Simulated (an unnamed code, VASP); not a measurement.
# SrHBrO in two plane-wave programs, part 2 of 2

Aim: how closely do two programs agree when they are given the same cell, functional and k mesh? The structure shown is the end of the VASP relaxation below.

VASP 6.6.1 and the unnamed code.

So far: The starting structure; VASP: relaxation, PBE with D3(BJ); the unnamed code: single point, PBE with D3(BJ).

### Step 4. Differences

Known differences besides the potentials themselves: the cutoff is 420 eV in the unnamed code and 400 eV in VASP (PREC = Normal); VASP leaves aspherical gradient terms in its spheres out (LASPH is not set), the unnamed code keeps them. Total energies have different zeros and are not compared.

Both answers:

```
              quantity  unnamed  VASP  difference
gap on the k mesh (eV)   4.109  4.102      +0.007
```

At this near-relaxed geometry the largest component of a force difference is 147 meV/Å. A gap on the mesh is an upper bound, since the band edges may lie between its points. VASP's last cycles still show a density residual of 6e-03, so its state may not be settled.

### Step 5. What the set-up changes

Further runs change the set-up of one program: the unnamed code's method, potentials or start, or VASP's data sets, cutoff or form of LDA. The table gives the unnamed code less VASP for each quantity, since a change that brings one quantity closer may part another.

```
                                        run  r.m.s. force difference (meV/Å)  gap on the k mesh (eV)
                                   as above                               57                  0.0071
  unnamed's larger PAW set (cutoff 1000 eV)                               67                  0.0079
norm-conserving potentials (cutoff 1240 eV)                               73                  0.0050
```

Wall times of the further runs, in the table's order: the unnamed code 39 s and the unnamed code 39 s, on 4 threads of Arm Neoverse V1, shared host.

### Step 6. The unnamed code: band structure, PBE with D3(BJ)

The same path points are solved in both programs, so levels can be compared one by one.

Contents of input.yaml:

```yaml
crystal:
  lattice:
    - [5.950577388, 0.0, 0.0]
    - [4.368944394, 4.040011898, 0.0]
    - [0.0, 0.0, 19.6503130456]
  atoms:
    - { symbol: Br, position: [0.4524714482, 0.4524714482, 0.6183925673] }
    - { symbol: Br, position: [0.3536875148, 0.3536875148, 0.3816074327] }
    - { symbol: Sr, position: [0.1545868284, 0.1545868284, 0.5794045954] }
    - { symbol: Sr, position: [0.6515721346, 0.6515721346, 0.4205954046] }
    - { symbol: H, position: [0.8209011017, 0.8209011017, 0.5431331239] }
    - { symbol: H, position: [0.9852578613, 0.9852578613, 0.4568668761] }
    - { symbol: O, position: [0.7336129908, 0.7336129908, 0.5363881284] }
    - { symbol: O, position: [0.0725459722, 0.0725459722, 0.4636118716] }
hamiltonian:
  xc: pbe
  pseudopotentials: { kind: paw }
  dispersion: d3bj
kpoints:
  mp_grid: { grid: [6, 6, 1] }
  band_path:
    path:
      - [0.0, 0.0, 0.0]
      - [0.02218, -0.02218, 0.0]
      - [0.06653, -0.06653, 0.0]
      - [0.11089, -0.11089, 0.0]
      - [0.15525, -0.15525, 0.0]
      - [0.1996, -0.1996, 0.0]
      - [0.24396, -0.24396, 0.0]
      - [0.28832, -0.28832, 0.0]
      - [0.32088, -0.24396, 0.0]
      - [0.38602, -0.15525, 0.0]
      - [0.41858, -0.11089, 0.0]
      - [0.48372, -0.02218, 0.0]
      - [0.54885, 0.06653, 0.0]
      - [0.61398, 0.15525, 0.0]
      - [0.67912, 0.24396, 0.0]
      - [0.71168, 0.28832, 0.0]
      - [0.67912, 0.32088, 0.0]
      - [0.64655, 0.35345, 0.0]
      - [0.61398, 0.38602, 0.0]
      - [0.58142, 0.41858, 0.0]
      - [0.56513, 0.43487, 0.0]
      - [0.53257, 0.46743, 0.0]
      - [0.5, 0.5, 0.0]
      - [0.46154, 0.46154, 0.0]
      - [0.38462, 0.38462, 0.0]
      - [0.30769, 0.30769, 0.0]
      - [0.23077, 0.23077, 0.0]
      - [0.15385, 0.15385, 0.0]
      - [0.07692, 0.07692, 0.0]
      - [0.0, 0.0, 0.0]
    npoints: 1
scf:
  occupations: { method: gaussian, width: 0.05 }
  n_extra_bands: 10
efield:
  axis: 3
  dipole_correction: true
  ramp_width: 0.04
output:
  forces: true
  eigenvalues: true
```

Command:

```bash
$ dft run input.yaml --threads 4 --pin off --max-ram 9216MiB --backend cpu --events-out ev --progress --plain --runs-dir out
```

Numbers of over 12 decimals in the logs are rounded to 6 here.

Output:

```text
[...]
Crystal: 8 atoms, lattice volume = 472.401 Å³
Basis set: ecut = 420 eV, 9249 PW (Γ), exchange–correlation on 80×80×270 points (8 copies of the dense FFT grid, shifted against one another)
Bands: 34, of which v1, the nominal top of the filled ones, is band 24 counted from 1 (23 counted from 0)
Symmetry: 2 space group operations
[...]
k-point 1: bands = [... 20 lower, -3.4995, -3.3666, -3.2099, -3.1863, 1.6165, 2.1847, 3.1957, 3.4495, ... 6 higher]
  k-point 2: bands = [... 20 lower, -3.6264, -3.5071, -3.2138, -3.2056, 2.4346, 2.7091, 3.3414, 3.3794, ... 6 higher]
  k-point 12: bands = [... 20 lower, -3.2395, -3.1874, -3.1735, -3.1448, 2.4639, 2.4796, 2.5929, 3.1465, ... 6 higher]
[key lines of the parts left out:]
SCF converged after 8 iterations
Free energy (F): -13832.881535 eV
Fermi energy:    -0.891484 eV
Dipole field:    D = -0.000000 V/Å  (p = -0.000000 e·Å, saw-weighted, corrected)
Work function:   Φ+ = 4.1466 eV   Φ− = 4.1466 eV
```

Run time: 14 s. Hardware: 4 threads of Arm Neoverse V1, shared host; peak memory 0.82 GiB; 52 s of CPU time.

### Step 7. VASP: band structure, PBE with D3(BJ)

The same cell, functional, mesh and smearing now go to VASP, with its own data sets and cutoff.

Contents of INCAR:

```
SYSTEM = SrHBrO
PREC = Normal
ENCUT = 400
EDIFF = 1E-06
NELM = 120
ISMEAR = 0
SIGMA = 0.05
LREAL = .FALSE.
ALGO = Fast
GGA = PE
IVDW = 12
NBANDS = 44
LORBIT = 11
LWAVE = .TRUE.
LCHARG = .TRUE.
IDIPOL = 3
LDIPOL = .TRUE.
DIPOL = 0.5 0.5 0.5
LVHAR = .TRUE.
LVACPOTAV = .TRUE.
LELF = .TRUE.
NEDOS = 1500
```

Contents of POSCAR:

```
SrHBrO
1.0
    5.9505773880      0.0000000000      0.0000000000
    4.3689443940      4.0400118980      0.0000000000
    0.0000000000      0.0000000000     19.6503130456
Br Sr H O
2 2 2 2
Direct
    0.4524714482      0.4524714482      0.6183925673
    0.3536875148      0.3536875148      0.3816074327
    0.1545868284      0.1545868284      0.5794045954
    0.6515721346      0.6515721346      0.4205954046
    0.8209011017      0.8209011017      0.5431331239
    0.9852578613      0.9852578613      0.4568668761
    0.7336129908      0.7336129908      0.5363881284
    0.0725459722      0.0725459722      0.4636118716
```

Contents of KPOINTS:

```
Automatic mesh
0
Gamma
6 6 1
0 0 0
```

Contents of KPOINTS_OPT:

```
Line mode
14
Line-mode
Reciprocal
  0.00000000   0.00000000   0.00000000 GAMMA
  0.28831653  -0.28831653   0.00000000 X

  0.28831653  -0.28831653   0.00000000 X
  0.71168347   0.28831653   0.00000000 A1

  0.71168347   0.28831653   0.00000000 A1
  0.50000000   0.50000000   0.00000000 Y

  0.50000000   0.50000000   0.00000000 Y
  0.00000000   0.00000000   0.00000000 GAMMA
```

Potentials, in the order of the species: Br, Sr_sv, H and O (PBE family, release 64).

Command:

```bash
$ mpirun -np 4 vasp_std
```

Output:

```text
[banner, memory and clock lines left out]
running    4 mpi-ranks, on    1 nodes
[...]
LDA part: xc-table for (Slater+PW92), standard interpolation
 POSCAR, INCAR and KPOINTS ok, starting setup
[...]
entering main loop
       N       E                     dE             d eps       ncg     rms          rms(c)
DAV:   1     0.335388146433E+03    0.33539E+03   -0.16749E+04  1264   0.683E+02
DAV:   2     0.410056162014E+01   -0.33129E+03   -0.31450E+03  1548   0.197E+02
DAV:   3    -0.428884755480E+02   -0.46989E+02   -0.46612E+02  1672   0.674E+01
DAV:   4    -0.442295423165E+02   -0.13411E+01   -0.13319E+01  1632   0.125E+01
[...]
RMM:  23    -0.387973908510E+02   -0.28488E-05   -0.50632E-06  1544   0.555E-03    0.122E-03
RMM:  24    -0.387973918937E+02   -0.10427E-05   -0.31387E-06  1503   0.432E-03    0.110E-03
RMM:  25    -0.387973924848E+02   -0.59110E-06   -0.20094E-06  1461   0.336E-03
|                                                                             |
[...]
1 F= -.39662299E+02 E0= -.39662299E+02  d E =-.117486E-10
 Start KPOINTS_OPT (optional k-point list driver)
k-point batch [1-13\56]
       N       E                     dE             ncg
DAV:   1    -0.402604642233E+04   -0.11097E+05     1232
DAV:   2    -0.796629085468E+04   -0.39402E+04     1564
DAV:   3    -0.855682787794E+04   -0.59054E+03     1696
DAV:   4    -0.857574060273E+04   -0.18913E+02     1704
DAV:   5    -0.857672676413E+04   -0.98616E+00     1792
DAV:   6    -0.857674173990E+04   -0.14976E-01     1632
DAV:   7    -0.857674208847E+04   -0.34856E-03     1808
DAV:   8    -0.857674209473E+04   -0.62626E-05     1616
DAV:   9    -0.857674209486E+04   -0.13101E-06     1144
[...]
k-point batch [53-56\56]
       N       E                     dE             ncg
DAV:   1     0.229090672132E+04   -0.13965E+04      368
DAV:   2     0.105381756619E+04   -0.12371E+04      476
DAV:   3     0.858617114516E+03   -0.19520E+03      484
DAV:   4     0.851979637652E+03   -0.66375E+01      544
DAV:   5     0.851592756408E+03   -0.38688E+00      520
DAV:   6     0.851586617782E+03   -0.61386E-02      528
DAV:   7     0.851586476327E+03   -0.14146E-03      552
DAV:   8     0.851586473817E+03   -0.25098E-05      504
DAV:   9     0.851586473777E+03   -0.40268E-07      320
 writing wavefunctions
```

From OUTCAR (step 7):

```text
 Edisp (eV)   -0.86491

  Total      -4.23481    -3.18682    -1.43721    -0.48455    -0.05643    -0.14415
  in kB     -14.36261   -10.80828    -4.87438    -1.64337    -0.19139    -0.48888
  external pressure =      -10.02 kB  Pullay stress =        0.00 kB

 POSITION                                       TOTAL-FORCE (eV/Angst)
 -----------------------------------------------------------------------------------
      4.66929      1.82799     12.15161        -0.025494     -0.009981      0.001374
      3.64989      1.42890      7.49871         0.025494      0.009981     -0.001374
      1.59526      0.62453     11.38548        -0.006179     -0.002419      0.001231
      6.72391      2.63236      8.26483         0.006179      0.002419     -0.001231
      8.47131      3.31645     10.67274        -0.001224     -0.000479      0.024414
     10.16739      3.98045      8.97758         0.001224      0.000479     -0.024414
      7.57054      2.96381     10.54019        -0.017944     -0.007025      0.012832
      0.74864      0.29309      9.11012         0.017944      0.007025     -0.012832
 -----------------------------------------------------------------------------------
    total drift:                                0.000173      0.000068     -0.000075

  FREE ENERGIE OF THE ION-ELECTRON SYSTEM (eV)
  ---------------------------------------------------
  free  energy   TOTEN  =       -39.6622987001 eV

  energy  without entropy=      -39.6622987001  energy(sigma->0) =      -39.66229870

[... 1 part as in an earlier step ...]

[... 2 further parts left out ...]
[key lines of the parts left out:]
E-fermi :  -3.9170
```

### Step 8. Differences

Both answers:

```
                     quantity  unnamed  VASP  difference
gap over the path points (eV)   4.109  4.101      +0.008
```

Levels at points of the path, from each program's valence-band top (eV; 4 filled, then empty):

```csv
k (reciprocal lattice),unnamed code,VASP
0.000 0.000 0.000,-0.61 -0.31 -0.18 0.00 4.11 4.85 5.98,-0.62 -0.31 -0.19 0.00 4.10 4.84 5.96
0.022 -0.022 0.000,-0.61 -0.32 -0.19 -0.03 4.14 4.87 5.99,-0.61 -0.32 -0.20 -0.03 4.13 4.86 5.97
0.067 -0.067 0.000,-0.58 -0.38 -0.23 -0.19 4.38 5.01 6.10,-0.58 -0.39 -0.23 -0.19 4.37 5.01 6.08
0.111 -0.111 0.000,-0.64 -0.48 -0.30 -0.26 4.75 5.26 6.27,-0.65 -0.49 -0.30 -0.27 4.75 5.26 6.25
0.155 -0.155 0.000,-0.72 -0.56 -0.28 -0.28 5.19 5.56 6.32,-0.72 -0.56 -0.28 -0.28 5.18 5.56 6.31
0.200 -0.200 0.000,-0.74 -0.60 -0.26 -0.25 5.62 5.84 6.18,-0.74 -0.61 -0.27 -0.25 5.62 5.84 6.17
0.244 -0.244 0.000,-0.72 -0.65 -0.24 -0.24 5.97 6.01 6.08,-0.72 -0.65 -0.24 -0.24 5.96 6.00 6.08
0.288 -0.288 0.000,-0.65 -0.58 -0.26 -0.22 5.86 5.96 6.15,-0.65 -0.58 -0.26 -0.22 5.85 5.96 6.14
0.321 -0.244 0.000,-0.65 -0.59 -0.26 -0.22 5.87 5.98 6.14,-0.65 -0.59 -0.26 -0.22 5.86 5.97 6.12
0.386 -0.155 0.000,-0.64 -0.62 -0.25 -0.23 5.87 5.96 6.11,-0.64 -0.63 -0.25 -0.23 5.86 5.96 6.10
```

At this near-relaxed geometry the largest component of a force difference is 149 meV/Å. Among the levels compared at these points, filled levels agree within 6 meV and empty ones within 19 meV.

### Step 9. What the set-up changes

Further runs change the set-up of one program: the unnamed code's method, potentials or start, or VASP's data sets, cutoff or form of LDA. The table gives the unnamed code less VASP for each quantity, since a change that brings one quantity closer may part another.

```
                                        run  r.m.s. force difference (meV/Å)  gap over the path points (eV)
                                   as above                               58                         0.0084
  unnamed's larger PAW set (cutoff 1000 eV)                               68                         0.0091
norm-conserving potentials (cutoff 1240 eV)                               74                         0.0062
```

Wall times of the further runs, in the table's order: the unnamed code 75 s and the unnamed code 72 s, on 4 threads of Arm Neoverse V1, shared host.

### Step 10. Results

```
r.m.s. force difference (single point, PBE with D3(BJ))   : 57 meV/Å
r.m.s. force difference (band structure, PBE with D3(BJ)) : 58 meV/Å
```

In words: The r.m.s. force difference is 58 meV/Å (band structure, PBE with D3(BJ)), beyond the 12 meV/Å picked in this series as the mark of a large difference. Single point, PBE with D3(BJ), norm-conserving potentials (cutoff 1240 eV): r.m.s. force difference goes from 57 to 73 meV/Å; the difference in gap on the k mesh goes from 0.0071 to 0.0050 eV. Band structure, PBE with D3(BJ), norm-conserving potentials (cutoff 1240 eV): r.m.s. force difference goes from 58 to 74 meV/Å; the difference in gap over the path points goes from 0.0084 to 0.0062 eV. How closely two codes agree says nothing of how well the functional describes the real material.

[Lines on the potential files, build, host, timing and source positions are cut from VASP's logs without a mark.]

[Logs are printed without paths, hosts, clocks, repeated set-up lines and the standing remarks that a program may print on its own settings, such as how far it seeks lower states.]

[Hosts, paths, dates, database ids (printed as entryN), source tags and the programs' standing remarks are cut or masked in the printed files.]
